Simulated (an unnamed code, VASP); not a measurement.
## Si3NiP4 in two plane-wave programs

Aim: how closely do two programs agree when they are given the same cell, functional and k mesh? The cell is taken from a series of runs on this material, whose earlier steps may have relaxed, scaled, displaced or heated it; both programs get it as it stands.

Method: plane waves, with VASP 6.6.1 beside it; BLYP with D3(BJ) and PBE with D3(BJ), in the unnamed code.

### 1. Set-up

The structure is tetragonal, space group I-42m (No. 121). Conventional cell: a = 5.160 Å, b = 5.160 Å, c = 10.350 Å, α = 90.00°, β = 90.00°, γ = 90.00°. Si has 4 P at 2.24 Å nearest. Si has 4 P at 2.28 Å nearest. Nearest to Ni lie 4 P at 2.16 Å. Nearest to P lie 1 Ni at 2.16 Å and 3 Si at 2.24 to 2.28 Å. Farther neighbours are not listed.

Structure file:

```cif
data_structure
_symmetry_space_group_name_H-M 'I-42m'
_symmetry_Int_Tables_number 121
_cell_length_a 5.1598
_cell_length_b 5.1598
_cell_length_c 10.3500
_cell_angle_alpha 90.000
_cell_angle_beta 90.000
_cell_angle_gamma 90.000
_cell_volume 275.55
loop_
_atom_site_label
_atom_site_type_symbol
_atom_site_symmetry_multiplicity
_atom_site_Wyckoff_symbol
_atom_site_fract_x
_atom_site_fract_y
_atom_site_fract_z
_atom_site_occupancy
Si1 Si 2 b 0.50000 0.50000 0.00000 1
Si2 Si 4 d 0.50000 0.00000 0.25000 1
Ni1 Ni 2 a 0.00000 0.00000 0.00000 1
P1 P 8 i 0.74280 0.25720 0.38140 1
```

### 2. VASP: relaxation of cell and atoms, BLYP with D3(BJ)

The relaxed volume is the usual yardstick between codes: in a stiff, nearly cubic crystal its relative difference is about their pressure difference at one cell divided by the bulk modulus.

Lines of VASP's logs that name or quote its potential files are left out.

The input, INCAR:

```
SYSTEM = Si3NiP4
PREC = Accurate
ENCUT = 600
EDIFF = 1E-07
NELM = 120
ISMEAR = 0
SIGMA = 0.01
LREAL = .FALSE.
ALGO = Normal
GGA = B5
ALDAX = 1
AGGAX = 1
AGGAC = 1
ALDAC = 0
IVDW = 12
VDW_S6 = 1
VDW_S8 = 2.6996
VDW_A1 = 0.4298
VDW_A2 = 4.2359
NBANDS = 29
LASPH = .TRUE.
LORBIT = 11
LWAVE = .FALSE.
LCHARG = .FALSE.
ISIF = 3
IBRION = 2
NSW = 80
EDIFFG = -0.005
GGA_COMPAT = .FALSE.
NELMIN = 4
EFERMI = MIDGAP
KPAR = 2
```

The input, POSCAR:

```
Si3NiP4
1.0
   -2.5799000000      2.5799000000      5.1750000000
    2.5799000000     -2.5799000000      5.1750000000
    2.5799000000      2.5799000000     -5.1750000000
Si Ni P
3 1 4
Direct
    0.5000000000      0.5000000000      0.0000000000
    0.2500000000      0.7500000000      0.5000000000
    0.7500000000      0.2500000000      0.5000000000
    0.0000000000      0.0000000000      0.0000000000
    0.6386000853      0.1241999147      0.0000000000
    0.8758000853      0.8758000853      0.5144001705
    0.1241999147      0.6386000853      0.0000000000
    0.3613999147      0.3613999147      0.4855998295
```

The input, KPOINTS:

```
Automatic mesh
0
Gamma
8 8 8
0 0 0
```

PAW data sets: Si, Ni and P (PBE family, release 64).

The run is started by

```sh
> mpirun -np 2 vasp_std
```

Numbers of over 12 decimals in the logs are rounded to 6 here.

Log:

```text
[banner, memory and clock lines left out]
running    2 mpi-ranks, on    1 nodes
 distrk:  each k-point on    1 cores,    2 groups
 distr:  one band on    1 cores,    1 groups

 POSCAR found type information on POSCAR SiNiP
 POSCAR found :  3 types and       8 ions
|                                                                             |
|               ----> ADVICE to this user running VASP <----                  |
|                                                                             |
|     You enforced a specific xc type in the INCAR file but a different       |
|     [... a line on the potential file left out ...]
|     I HOPE YOU KNOW WHAT YOU ARE DOING!                                     |
|                                                                             |

 LDA part: xc-table for (Slater(with rela. corr.)+VWN5), standard interpolation
 POSCAR, INCAR and KPOINTS ok, starting setup
 FFT: planning ... GRIDC
 FFT: planning ... GRID_SOFT
 FFT: planning ... GRID
 WAVECAR not read
 entering main loop
       N       E                     dE             d eps       ncg     rms          rms(c)
DAV:   1     0.249170019334E+03    0.24917E+03   -0.18799E+04  3422   0.146E+03
DAV:   2    -0.142707118987E+02   -0.26344E+03   -0.25102E+03  3627   0.287E+02
DAV:   3    -0.398569331726E+02   -0.25586E+02   -0.24969E+02  4325   0.955E+01
DAV:   4    -0.407897032711E+02   -0.93277E+00   -0.92571E+00  4565   0.181E+01
DAV:   5    -0.408176188146E+02   -0.27916E-01   -0.27892E-01  4913   0.312E+00    0.146E+01
DAV:   6    -0.435573590107E+02   -0.27397E+01   -0.59237E+01  4520   0.908E+01    0.199E+01
DAV:   7    -0.391051072865E+02    0.44523E+01   -0.12976E+01  4345   0.854E+01    0.677E+00
DAV:   8    -0.397124630947E+02   -0.60736E+00   -0.10500E+01  5309   0.301E+01    0.849E+00
DAV:   9    -0.392183336697E+02    0.49413E+00   -0.54459E+00  4944   0.236E+01    0.154E+00
DAV:  10    -0.392173629855E+02    0.97068E-03   -0.11289E-01  4628   0.245E+00    0.104E+00
DAV:  11    -0.392088496787E+02    0.85133E-02   -0.31838E-02  5228   0.213E+00    0.404E-01
DAV:  12    -0.392086465059E+02    0.20317E-03   -0.77320E-03  5342   0.635E-01    0.187E-01
DAV:  13    -0.392085438377E+02    0.10267E-03   -0.57263E-04  5351   0.249E-01    0.747E-02
DAV:  14    -0.392085553253E+02   -0.11488E-04   -0.59081E-05  4369   0.601E-02    0.409E-02
DAV:  15    -0.392085485268E+02    0.67985E-05   -0.35587E-05  5325   0.612E-02    0.830E-03
DAV:  16    -0.392085491615E+02   -0.63475E-06   -0.25040E-06  4215   0.107E-02    0.636E-03
DAV:  17    -0.392085486283E+02    0.53316E-06   -0.14149E-06  4403   0.136E-02    0.174E-03
DAV:  18    -0.392085486915E+02   -0.63168E-07   -0.19849E-07  2739   0.332E-03
   1 F= -.45887749E+02 E0= -.45887749E+02  d E =-.458877E+02
[...]
2 F= -.45890435E+02 E0= -.45890435E+02  d E =-.268678E-02
[...]
3 F= -.45890902E+02 E0= -.45890902E+02  d E =-.315353E-02
 curvature:  -0.36 expect dE=-0.260E-03 dE for cont linesearch -0.707E-07
 trial: gam= 0.08805 g(F)=  0.503E-03 g(S)=  0.218E-03 ort =-0.412E-04 (trialstep = 0.945E+00)
 search vector abs. value=  0.780E-03
 bond charge predicted
       N       E                     dE             d eps       ncg     rms          rms(c)
DAV:   1    -0.391637333451E+02   -0.78453E-02   -0.22362E-02  4064   0.972E-01    0.223E-01
DAV:   2    -0.391663815826E+02   -0.26482E-02   -0.34258E-02  5264   0.224E+00    0.531E-01
DAV:   3    -0.391634005487E+02    0.29810E-02   -0.20806E-02  4758   0.180E+00    0.527E-02
DAV:   4    -0.391634159290E+02   -0.15380E-04   -0.48316E-04  3902   0.993E-02    0.355E-02
DAV:   5    -0.391634071026E+02    0.88264E-05   -0.62956E-05  4549   0.964E-02    0.101E-02
DAV:   6    -0.391634056568E+02    0.14458E-05   -0.61989E-06  4852   0.217E-02    0.436E-03
DAV:   7    -0.391634055479E+02    0.10895E-06   -0.64817E-07  3810   0.885E-03    0.173E-03
DAV:   8    -0.391634055204E+02    0.27430E-07   -0.12658E-07  2411   0.276E-03
   4 F= -.45891221E+02 E0= -.45891221E+02  d E =-.319131E-03
 trial-energy change:   -0.000319  1 .order   -0.000322   -0.000677    0.000034
 step:   0.8986(harm=  0.8995)  dis= 0.00264  next Energy=   -45.891222 (dE=-0.320E-03)
 reached required accuracy - stopping structural energy minimisation
```

OUTCAR, selected parts (step 2):

```text
ion  position               nearest neighbor table
   1  0.500  0.500  0.000-   8 2.24   6 2.24   7 2.24   5 2.24
   2  0.250  0.750  0.500-   6 2.28   5 2.28   7 2.28   8 2.28
   3  0.750  0.250  0.500-   6 2.28   7 2.28   5 2.28   8 2.28
   4  0.000  0.000  0.000-   5 2.16   7 2.16   8 2.16   6 2.16
   5  0.639  0.124  0.000-   4 2.16   1 2.24   3 2.28   2 2.28
   6  0.876  0.876  0.514-   4 2.16   1 2.24   2 2.28   3 2.28
   7  0.124  0.639  0.000-   4 2.16   1 2.24   2 2.28   3 2.28
   8  0.361  0.361  0.486-   4 2.16   1 2.24   3 2.28   2 2.28

  LATTYP: Found a body centered tetragonal cell.
 ALAT       =     5.1598000000
 C/A-ratio  =     2.0058917012

 Subroutine GETGRP returns: Found  8 space group operations
 (whereof  8 operations were pure point group operations)

The static configuration has the point symmetry D_2d.

 Found     59 irreducible k-points:

   k-points           NKPTS =     59   k-points in BZ     NKDIM =     59   number of bands    NBANDS=     29

   dimension x,y,z NGX =    54 NGY =   54 NGZ =   54
   dimension x,y,z NGXF=   108 NGYF=  108 NGZF=  108

   ENCUT  =  600.0 eV  44.10 Ry    6.64 a.u.  12.65 12.65 12.65*2*pi/ulx,y,z

   NELECT =      42.0000    total number of electrons

 k-points in reciprocal lattice and weights: Automatic mesh
   0.00000000  0.00000000  0.00000000       0.002
   0.12500000 -0.00000000  0.00000000       0.016
   0.25000000 -0.00000000  0.00000000       0.016
   0.37500000  0.00000000  0.00000000       0.016
   0.50000000 -0.00000000  0.00000000       0.008
   0.12500000  0.12500000  0.00000000       0.016
   0.25000000  0.12500000  0.00000000       0.031
   0.37500000  0.12500000  0.00000000       0.031
   0.50000000  0.12500000  0.00000000       0.031
[...]
-0.37500000 -0.37500000  0.37500000       0.004
   0.50000000  0.50000000  0.50000000       0.002

 Edisp (eV)   -6.73501

 average (electrostatic) potential at core
       1 -82.6950       2 -82.8588       3 -82.8588       4 -83.3321       5 -81.4299
       6 -81.4299       7 -81.4299       8 -81.4299

 E-fermi :   8.1905

 k-point     1 :       0.0000    0.0000    0.0000
  band No.  band energies     occupation
    ...
     17       5.8131      2.00000
     18       6.4008      2.00000
     19       7.6011      2.00000
     20       7.9799      2.00000
     21       7.9799      2.00000
     22       8.5827      0.00000
     23       8.7985      0.00000
     24      10.1787      0.00000
     25      10.1787      0.00000
     26      10.3668      0.00000
    ...

 k-point     2 :       0.1250   -0.0000    0.0000
  band No.  band energies     occupation
    ...
     17       5.9103      2.00000
     18       6.3787      2.00000
     19       7.3831      2.00000
     20       7.6802      2.00000
     21       7.8163      2.00000
     22       8.7255      0.00000
     23       9.1417      0.00000
     24      10.0743      0.00000
     25      10.3204      0.00000
     26      10.6137      0.00000
    ...

 k-point     3 :       0.2500   -0.0000    0.0000
  band No.  band energies     occupation
    ...
     17       6.0696      2.00000
     18       6.2663      2.00000
     19       7.0811      2.00000
     20       7.1305      2.00000
     21       7.6531      2.00000
     22       9.3772      0.00000
     23       9.6342      0.00000
     24       9.9224      0.00000
     25       9.9779      0.00000
     26      10.5441      0.00000
    ...

 Edisp (eV)   -6.72782

  Total      -0.01323    -0.01323     0.01713     0.00000     0.00000     0.00000
  in kB      -0.15482    -0.15482     0.20049     0.00000     0.00000     0.00000
  external pressure =       -0.04 kB  Pullay stress =        0.00 kB

  energy-cutoff  :      600.00
  volume of cell :      136.86
      direct lattice vectors                 reciprocal lattice vectors
    -2.574734326  2.574734326  5.161399310     0.000000000  0.194194793  0.096872954
     2.574734326 -2.574734326  5.161399310     0.194194793  0.000000000  0.096872954
     2.574734326  2.574734326 -5.161399310     0.194194793  0.194194793  0.000000000

 POSITION                                       TOTAL-FORCE (eV/Angst)
 -----------------------------------------------------------------------------------
      0.00000      0.00000      5.16140         0.000000     -0.000000      0.000000
      2.57473      0.00000      2.58070         0.000000     -0.000000      0.000000
      0.00000      2.57473      2.58070        -0.000000     -0.000000      0.000000
      0.00000      0.00000     10.32280         0.000000     -0.000000      0.000000
      1.25000      3.89947     -1.23098        -0.000327      0.000327      0.002560
      1.32474      1.32474      6.39238         0.000327      0.000327     -0.002560
      3.89947      1.25000     -1.23098         0.000327     -0.000327      0.002560
      1.25000      1.25000      1.23098        -0.000327     -0.000327     -0.002560
 -----------------------------------------------------------------------------------
    total drift:                                0.000001      0.000001      0.000001

  FREE ENERGIE OF THE ION-ELECTRON SYSTEM (eV)
  ---------------------------------------------------
  free  energy   TOTEN  =       -45.8912212035 eV

  energy  without entropy=      -45.8912212035  energy(sigma->0) =      -45.89122120

 reached required accuracy - stopping structural energy minimisation

 total charge
# of ion       s       p       d       tot
------------------------------------------
    1        0.755   0.903   0.000   1.658
    2        0.758   0.874   0.000   1.632
    3        0.758   0.874   0.000   1.632
    4        0.513   0.679   8.528   9.720
    5        1.023   1.543   0.000   2.565
    6        1.023   1.543   0.000   2.565
    7        1.023   1.543   0.000   2.565
    8        1.023   1.543   0.000   2.565
--------------------------------------------------
tot          6.874   9.502   8.528  24.904

[... 3 further parts left out ...]
```

This run has no spin polarisation, so a moment on Ni, if there is one, isn't seen.

[end of part 1 of 2]

[Lines on the potential files, build, host, timing and source positions are cut from VASP's logs without a mark.]

[Logs are printed without paths, hosts, clocks, repeated set-up lines and the standing remarks that a program may print on its own settings, such as how far it seeks lower states.]

[Hosts, paths, dates, database ids (printed as entryN), source tags and the programs' standing remarks are cut or masked in the printed files.]

[VASP runs that did not converge can be left out without a line of their own.]
